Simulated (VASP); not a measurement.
# SnPt3 (Pm-3m) in VASP: a series of runs

Runs on SnPt3. Level: r2SCAN. Tasks: single point.

All numbers are computed with VASP 6.6.1; they aren't measurements. Logs are shortened: lines on timing, memory, paths and dates and some standing lists are left out, and cuts for length are marked.

## Step 1: The cell of the first run

The structure is cubic, space group Pm-3m (No. 221). The conventional cell has a = 3.943 Å, b = 3.943 Å, c = 3.943 Å, α = 90.00°, β = 90.00°, γ = 90.00°. Sn (site symmetry m-3m) has 12 Pt at 2.79 Å within 3.7 Å. Pt (site symmetry 4/mmm) has 4 Sn at 2.79 Å and 8 Pt at 2.79 Å within 3.7 Å.

## Step 2: Single point, r2SCAN

Contents of POSCAR:

```
SnPt3
1.0
    3.9430346500      0.0000000000      0.0000000000
    0.0000000000      3.9430346500      0.0000000000
    0.0000000000      0.0000000000      3.9430346500
Sn Pt
1 3
Direct
    0.0000000000      0.0000000000      0.0000000000
    0.0000000000      0.5000000000      0.5000000000
    0.5000000000      0.0000000000      0.5000000000
    0.5000000000      0.5000000000      0.0000000000
```

Contents of INCAR.step1:

```
PREC = Accurate
ENCUT = 520
ISMEAR = -1
SIGMA = 0.1
LREAL = F
LASPH = T
NELM = 80
NBANDS = 30
GGA = PE
ALGO = Normal
EDIFF = 1E-4
LWAVE = T
LCHARG = F
```

Contents of INCAR.step2:

```
PREC = Accurate
ENCUT = 520
EDIFF = 1E-7
ISMEAR = -1
SIGMA = 0.1
LREAL = F
LASPH = T
NELM = 80
ALGO = Normal
ISIF = 2
LWAVE = F
LCHARG = F
METAGGA = R2SCAN
LMIXTAU = T
NBANDS = 30
ISTART = 1
```

Contents of KPOINTS:

```
regular mesh
0
Gamma
  8 8 8
```

Potentials or basis: VASP PAW PBE potentials, release 64 (Sn_d, Pt).

On the command line:

```console
$ cat potpaw_PBE.64/Sn_d/POTCAR potpaw_PBE.64/Pt/POTCAR > POTCAR
$ cp INCAR.step1 INCAR
$ mpirun -np 1 vasp_std > vasp.out
$ cp INCAR.step2 INCAR
$ mpirun -np 1 vasp_std > vasp.out
```

OUTCAR:

```text
PREC = Accurate
   ENCUT = 520
   EDIFF = 1E-7
   ISMEAR = -1
   LREAL = F
   LASPH = T
   NELM = 80
   ISIF = 2
   METAGGA = R2SCAN
   ISTART = 1

 ion  position               nearest neighbor table
   1  0.000  0.000  0.000-   2 2.79   3 2.79   4 2.79   2 2.79   3 2.79   2 2.79   4 2.79   2 2.79
                             3 2.79   4 2.79   3 2.79   4 2.79
   2  0.000  0.500  0.500-   1 2.79   3 2.79   4 2.79   1 2.79   4 2.79   1 2.79   3 2.79   1 2.79
                             3 2.79   4 2.79   4 2.79   3 2.79
   3  0.500  0.000  0.500-   1 2.79   2 2.79   4 2.79   1 2.79   4 2.79   2 2.79   4 2.79   4 2.79
                             1 2.79   2 2.79   1 2.79   2 2.79
   4  0.500  0.500  0.000-   1 2.79   2 2.79   3 2.79   2 2.79   3 2.79   1 2.79   3 2.79   3 2.79
                             1 2.79   2 2.79   2 2.79   1 2.79

  LATTYP: Found a simple cubic cell.
 ALAT       =     3.9430346500

  Lattice vectors:

 A1 = (   3.9430346500,   0.0000000000,   0.0000000000)
 A2 = (   0.0000000000,   3.9430346500,   0.0000000000)
 A3 = (   0.0000000000,   0.0000000000,   3.9430346500)

Analysis of symmetry for initial positions (statically):
=====================================================================
 Subroutine PRICEL returns:
 Original cell was already a primitive cell.

 Routine SETGRP: Setting up the symmetry group for a
 simple cubic supercell.

 Subroutine GETGRP returns: Found 48 space group operations
 (whereof 48 operations were pure point group operations)
 out of a pool of 48 trial point group operations.

The static configuration has the point symmetry O_h .

Analysis of symmetry for dynamics (positions and initial velocities):
=====================================================================
 Subroutine PRICEL returns:
 Original cell was already a primitive cell.

 Routine SETGRP: Setting up the symmetry group for a
 simple cubic supercell.

 Subroutine GETGRP returns: Found 48 space group operations
 (whereof 48 operations were pure point group operations)
 out of a pool of 48 trial point group operations.

The dynamic configuration has the point symmetry O_h .

 Subroutine INISYM returns: Found 48 space group operations
 (whereof 48 operations are pure point group operations),
 and found     1 'primitive' translations

----------------------------------------------------------------------------------------

                                     Primitive cell

  volume of cell :      61.3044

  direct lattice vectors                    reciprocal lattice vectors
     3.943034650  0.000000000  0.000000000     0.253611771  0.000000000  0.000000000
     0.000000000  3.943034650  0.000000000     0.000000000  0.253611771  0.000000000
     0.000000000  0.000000000  3.943034650     0.000000000  0.000000000  0.253611771

  length of vectors
     3.943034650  3.943034650  3.943034650     0.253611771  0.253611771  0.253611771

  position of ions in fractional coordinates (direct lattice)
     0.000000000  0.000000000  0.000000000
     0.000000000  0.500000000  0.500000000
     0.500000000  0.000000000  0.500000000
     0.500000000  0.500000000  0.000000000

  ion indices of the primitive-cell ions
   primitive index   ion index
                 1           1
                 2           2
                 3           3
                 4           4

----------------------------------------------------------------------------------------

 KPOINTS: regular mesh

Automatic generation of k-mesh.
 Grid dimensions read from file:
 generate k-points for:    8    8    8

 Generating k-lattice:

  Cartesian coordinates                     Fractional coordinates (reciprocal lattice)
     0.031701471  0.000000000  0.000000000     0.125000000  0.000000000  0.000000000
     0.000000000  0.031701471  0.000000000     0.000000000  0.125000000  0.000000000
     0.000000000  0.000000000  0.031701471     0.000000000  0.000000000  0.125000000

  Length of vectors
     0.031701471  0.031701471  0.031701471

  Shift w.r.t. Gamma in fractional coordinates (k-lattice)
     0.000000000  0.000000000  0.000000000

 Subroutine IBZKPT returns following result:
 ===========================================

 Found     35 irreducible k-points:

 Following reciprocal coordinates:
            Coordinates               Weight
  0.000000  0.000000  0.000000      1.000000
  0.125000  0.000000  0.000000      6.000000
  0.250000  0.000000  0.000000      6.000000
  0.375000  0.000000  0.000000      6.000000
  0.500000  0.000000  0.000000      3.000000
  0.125000  0.125000  0.000000     12.000000
[... 16 lines left out ...]
  0.375000  0.375000  0.125000     24.000000
  0.500000  0.375000  0.125000     24.000000
 [... further k-points ...]
   k-points           NKPTS =     35   k-points in BZ     NKDIM =     35   number of bands    NBANDS=     30
   number of dos      NEDOS =    301   number of ions     NIONS =      4
   total plane-waves  NPLWV =  27000
   dimension x,y,z NGX =    30 NGY =   30 NGZ =   30
   dimension x,y,z NGXF=    60 NGYF=   60 NGZF=   60
   ions per type =               1   3
   NGX,Y,Z   is equivalent  to a cutoff of  12.65, 12.65, 12.65 a.u.
   NGXF,Y,Z  is equivalent  to a cutoff of  25.30, 25.30, 25.30 a.u.
 SYSTEM =  unknown system
   PREC   = accura    normal or accurate (medium, high low for compatibility)
   ISTART =      1    job   : 0-new  1-cont  2-samecut
   ICHARG =      0    charge: 1-file 2-atom 10-const
   ISPIN  =      1    spin polarized calculation?
   LNONCOLLINEAR =      F non collinear calculations
   LSORBIT =      F    spin-orbit coupling
   LASPH  =      T    aspherical Exc in radial PAW
   ENCUT  =  520.0 eV  38.22 Ry    6.18 a.u.   7.33  7.33  7.33*2*pi/ulx,y,z
   NELM   =     80;   NELMIN=  2; NELMDL=  0     # of ELM steps
   EDIFF  = 0.1E-06   stopping-criterion for ELM
   LREAL  =      F    real-space projection
   EDIFFG = 0.1E-05   stopping-criterion for IOM
   NSW    =      0    number of steps for IOM
   IBRION =     -1    ionic relax: 0-MD 1-quasi-New 2-CG
   NFREE  =      0    steps in history (QN), initial steepest desc. (CG)
   ISIF   =      2    stress and relaxation
   ISYM   =      2    0-nonsym 1-usesym 2-fastsym
   POTIM  = 0.5000    time-step for ionic-motion
   TEBEG  =    0.0;   TEEND  =   0.0 temperature during run
   PSTRESS=    0.0 pullay stress
   NELECT =      44.0000    total number of electrons
   NUPDOWN=      -1.0000    fix difference up-down
   EMIN   =  10.00;   EMAX   =-10.00  energy-range for DOS
   EFERMI =   0.00;   METHOD = LEGACY
   ISMEAR =    -1;   SIGMA  =   0.10  broadening in eV -4-tet -1-fermi 0-gaus
   EFERMI_NEDOS =   21; number of points for ismear=-14 and -15
   IALGO  =     38    algorithm
   IMIX   =      4    mixing-type and parameters
     AMIX     =   0.40;   BMIX     =  1.00
     AMIX_MAG =   1.60;   BMIX_MAG =  1.00
  volume/ion in A,a.u.               =      15.33       103.43
  Fermi-wavevector in a.u.,A,eV,Ry     =   1.465756  2.769878 29.231325  2.148442
  Thomas-Fermi vector in A             =   2.581575
   LORBIT       =      0    0 simple, 1 ext, 2 COOP (PROOUT), +10 PAW based schemes
   METAGGA = R2SCAN    functional components
   LHFCALC =     F    Hartree Fock is set to
   AEXX    =    0.0000 exact exchange contribution
   IVDW    =     0    specifies the selected vdW correction
   LEPSILON=     F    determine dielectric tensor
   LRPA    =     F    only Hartree local field effects (RPA)
 non-spin polarized calculation
  energy-cutoff  :      520.00
  volume of cell :       61.30
 maximum number of plane-waves:      1671
 NGX is ok and might be reduce to    30
   NGX = 15   NGY = 15   NGZ = 15

 number of electron      44.0000002 magnetization

 Free energy of the ion-electron system (eV)
  ---------------------------------------------------
  ext. energy  EPLUGINS =         0.00000000
  ---------------------------------------------------
  free energy    TOTEN  =      -180.62519236 eV

  energy without entropy =     -180.58768568  energy(sigma->0) =     -180.60643902

 E-fermi :  12.6740     XC(G=0): -14.5689

 val. band max:       12.6039115904   @ k =   0.5000   0.3750   0.3750
 cond. band min:      12.7021922870   @ k =   0.5000   0.3750   0.3750
 fundamental gap:      0.0982806966
 Fermi energy:        12.6739968745

 k-point     1 :       0.0000    0.0000    0.0000
  band No.  band energies     occupation
      1     -10.2274      2.00000
      2     -10.2274      2.00000
      3     -10.2140      2.00000
      4     -10.2140      2.00000
      5     -10.2140      2.00000
      6      -0.3066      2.00000
[... 22 lines left out ...]
     29      21.0355      0.00000
     30      21.0355      0.00000

 k-point     2 :       0.1250    0.0000    0.0000
  band No.  band energies     occupation
      1     -10.2243      2.00000
      2     -10.2194      2.00000
      3     -10.2134      2.00000
      4     -10.2109      2.00000
      5     -10.2109      2.00000
      6      -0.1133      2.00000
[... 22 lines left out ...]
     29      21.1516      0.00000
     30      22.0273      0.00000

 k-point     3 :       0.2500    0.0000    0.0000
  band No.  band energies     occupation
      1     -10.2168      2.00000
      2     -10.2120      2.00000
      3     -10.2034      2.00000
      4     -10.2034      2.00000
      5     -10.2000      2.00000
      6       0.4508      2.00000
[... 22 lines left out ...]
     29      20.6921      0.00000
     30      21.5543      0.00000

 k-point     4 :       0.3750    0.0000    0.0000
  band No.  band energies     occupation
      1     -10.2105      2.00000
      2     -10.2093      2.00000
      3     -10.1959      2.00000
      4     -10.1959      2.00000
      5     -10.1805      2.00000
      6       1.3147      2.00000
[... 616 lines left out ...]
     29      23.0321      0.00000
     30      23.1904      0.00000

 k-point    23 :       0.3750    0.3750    0.1250
  band No.  band energies     occupation
      1     -10.2209      2.00000
      2     -10.2010      2.00000
      3     -10.2002      2.00000
      4     -10.1840      2.00000
      5     -10.1525      2.00000
      6       2.5130      2.00000
[... 22 lines left out ...]
     29      22.6920      0.00000
     30      23.4246      0.00000

 k-point    24 :       0.5000    0.3750    0.1250
  band No.  band energies     occupation
      1     -10.2247      2.00000
      2     -10.2005      2.00000
      3     -10.1987      2.00000
      4     -10.1832      2.00000
      5     -10.1469      2.00000
      6       2.7948      2.00000
[... 22 lines left out ...]
     29      21.9755      0.00000
     30      23.5025      0.00000

 [... further k-points ...]

------------------------ aborting loop because EDIFF is reached ----------------------------------------

  FORCE on cell =-STRESS in cart. coord.  units (eV):
  Direction    XX          YY          ZZ          XY          YZ          ZX
  --------------------------------------------------------------------------------------
  -------------------------------------------------------------------------------------
  Total        6.5805945      6.5805945      6.5805945     -0.0000000      0.0000000     -0.0000000
  in kB      171.9823713    171.9823713    171.9823713     -0.0000000      0.0000000     -0.0000000
  external PRESSURE =     171.9823713 kB  Pullay stress =       0.0000000 kB

 VOLUME and BASIS-vectors are now :
 -----------------------------------------------------------------------------
  energy-cutoff  :      520.00
  volume of cell :       61.30
      direct lattice vectors                 reciprocal lattice vectors
     3.943034650  0.000000000  0.000000000     0.253611771  0.000000000  0.000000000
     0.000000000  3.943034650  0.000000000     0.000000000  0.253611771  0.000000000
     0.000000000  0.000000000  3.943034650     0.000000000  0.000000000  0.253611771

 POSITION                                       TOTAL-FORCE (eV/Angst)
 -----------------------------------------------------------------------------------
      0.00000      0.00000      0.00000         0.000000      0.000000      0.000000
      0.00000      1.97152      1.97152         0.000000      0.000000      0.000000
      1.97152      0.00000      1.97152         0.000000      0.000000      0.000000
      1.97152      1.97152      0.00000         0.000000      0.000000      0.000000
 -----------------------------------------------------------------------------------
    total drift:                                0.000000      0.000000     -0.000000

  FREE ENERGIE OF THE ION-ELECTRON SYSTEM (eV)
  ---------------------------------------------------
  free  energy   TOTEN  =      -180.6251923624 eV

  energy  without entropy=     -180.5876856766  energy(sigma->0) =     -180.60643902
```

It took 1.8 min on 1 thread of Intel Xeon 6975P-C (Granite Rapids), shared host; peak memory 0.2 GiB.

Results:

```yaml
Free_energy: -180.6252 eV
Pressure: 17.2 GPa
Band_gap_on_the_k_mesh: zero (bands 22 and 23 overlap by 0.54 eV)
```

Caveat: the cell stands under pressure; the PAW data sets were made with another functional, which shifts forces and pressure a little; spin-orbit coupling is left out, which moves the levels of the heavy elements.

## Step 3: Single point, r2SCAN

This run uses another cell than the first one, of 15.65 Å³/atom.

Contents of POSCAR:

```
SnPt3
1.0
    3.9708034200      0.0000000000      0.0000000000
    0.0000000000      3.9708034200      0.0000000000
    0.0000000000      0.0000000000      3.9708034200
Sn Pt
1 3
Direct
    0.0000000000      0.0000000000      0.0000000000
    0.0000000000      0.5000000000      0.5000000000
    0.5000000000      0.0000000000      0.5000000000
    0.5000000000      0.5000000000      0.0000000000
```

Contents of INCAR.step1:

```
SYSTEM = SnPt3
PREC = Accurate
ENCUT = 520
ISMEAR = -1
SIGMA = 0.1
LREAL = .False.
LASPH = .True.
NELM = 100
NBANDS = 30
GGA = PE
ALGO = Normal
EDIFF = 1E-4
LWAVE = .True.
LCHARG = .False.
```

Contents of INCAR.step2:

```
SYSTEM = SnPt3
PREC = Accurate
ENCUT = 520
EDIFF = 1E-6
ISMEAR = -1
SIGMA = 0.1
LREAL = .False.
LASPH = .True.
NELM = 100
ALGO = Normal
ISIF = 2
LWAVE = .False.
LCHARG = .False.
METAGGA = R2SCAN
LMIXTAU = .True.
NBANDS = 30
ISTART = 1
```

Contents of KPOINTS:

```
regular mesh
0
Gamma
  8 8 8
  0 0 0
```

Potentials or basis: VASP PAW PBE potentials, release 64 (Sn_d, Pt).

On the command line:

```console
$ cat potpaw_PBE.64/Sn_d/POTCAR potpaw_PBE.64/Pt/POTCAR > POTCAR
$ cp INCAR.step1 INCAR
$ mpirun -np 1 vasp_std > vasp.out
$ cp INCAR.step2 INCAR
$ mpirun -np 1 vasp_std > vasp.out
```

Wall time 89 s (1 thread of Intel Xeon 6975P-C (Granite Rapids), shared host); peak memory 0.2 GiB.

It converged, with:

| Property | Result |
| --- | --- |
| Free energy | -180.7401 eV |
| Pressure | 11.0 GPa |
| Band gap on the k mesh | zero (bands 22 and 23 overlap by 0.52 eV) |

Levels at points of the mesh, in eV from the Fermi level:
```tsv
k point	band 19	band 20	band 21	band 22	band 23	band 24	band 25	band 26
(0.00, 0.00, 0.00)	-1.40	-1.40	-0.52	0.13	0.13	0.13	3.53	6.75
(0.50, 0.00, 0.00)	-2.72	-2.63	-1.32	0.13	2.24	4.23	4.23	5.61
(0.50, 0.50, 0.00)	-2.90	-2.33	-2.08	-1.68	0.97	0.97	5.64	7.29
(0.50, 0.50, 0.50)	-2.33	-2.33	-0.77	-0.38	-0.38	-0.38	1.23	3.93
```

Caveat: the cell stands under pressure; the PAW data sets were made with another functional, which shifts forces and pressure a little; spin-orbit coupling is left out, which moves the levels of the heavy elements.

## Step 4: Single point, r2SCAN

This run uses another cell than the first one, of 15.98 Å³/atom.

Contents of POSCAR:

```
SnPt3
1.0
    3.9981891300      0.0000000000      0.0000000000
    0.0000000000      3.9981891300      0.0000000000
    0.0000000000      0.0000000000      3.9981891300
Sn Pt
1 3
Direct
    0.0000000000      0.0000000000      0.0000000000
    0.0000000000      0.5000000000      0.5000000000
    0.5000000000      0.0000000000      0.5000000000
    0.5000000000      0.5000000000      0.0000000000
```

Contents of INCAR.step1:

```
SYSTEM = SnPt3
  ALGO = Normal
  EDIFF = 1E-4
  ENCUT = 520
  GGA = PE
  ISMEAR = -1
  LASPH = .True.
  LCHARG = .False.
  LREAL = .False.
  LWAVE = .True.
  NBANDS = 30
  NELM = 100
  PREC = Accurate
  SIGMA = 0.1
```

Contents of INCAR.step2:

```
SYSTEM = SnPt3
  ALGO = Normal
  EDIFF = 1E-6
  ENCUT = 520
  ISIF = 2
  ISMEAR = -1
  ISTART = 1
  LASPH = .True.
  LCHARG = .False.
  LMIXTAU = .True.
  LREAL = .False.
  LWAVE = .False.
  METAGGA = R2SCAN
  NBANDS = 30
  NELM = 100
  PREC = Accurate
  SIGMA = 0.1
```

Contents of KPOINTS:

```
k-points
0
Gamma
  8 8 8
  0 0 0
```

On the command line:

```console
$ cat potpaw_PBE.64/Sn_d/POTCAR potpaw_PBE.64/Pt/POTCAR > POTCAR
$ cp INCAR.step1 INCAR
$ mpirun -np 1 vasp_std > vasp.out
$ cp INCAR.step2 INCAR
$ mpirun -np 1 vasp_std > vasp.out
```

It took 88 s on 1 thread of Intel Xeon 6975P-C (Granite Rapids), shared host; peak memory 0.21 GiB.

It converged, with:

```yaml
Free_energy: -180.8073 eV
Pressure: 5.5 GPa
Band_gap_on_the_k_mesh: zero (bands 22 and 23 overlap by 0.50 eV)
```

Levels at points of the mesh, in eV from the Fermi level:
```
           k point  band 18  band 19  band 20  band 21  band 22  band 23  band 24  band 25  band 26  band 27
(0.00, 0.00, 0.00)    -1.32    -1.32    -1.32    -0.51     0.12     0.12     0.12     3.35     6.59     6.59
(0.50, 0.00, 0.00)    -2.63    -2.63    -2.54    -1.29     0.12     2.16     4.16     4.16     5.56     5.56
(0.50, 0.50, 0.00)    -2.96    -2.82    -2.26    -2.01    -1.64     0.93     0.93     5.57     7.13     8.08
(0.50, 0.50, 0.50)    -2.85    -2.27    -2.27    -0.68    -0.38    -0.38    -0.38     1.13     3.82     3.82
```

Caveat: the cell stands under pressure; the PAW data sets were made with another functional, which shifts forces and pressure a little; spin-orbit coupling is left out, which moves the levels of the heavy elements.

(Continued in part 2 of 2.)

The gap in the log of VASP goes by the Fermi energy; the results here count the filled bands.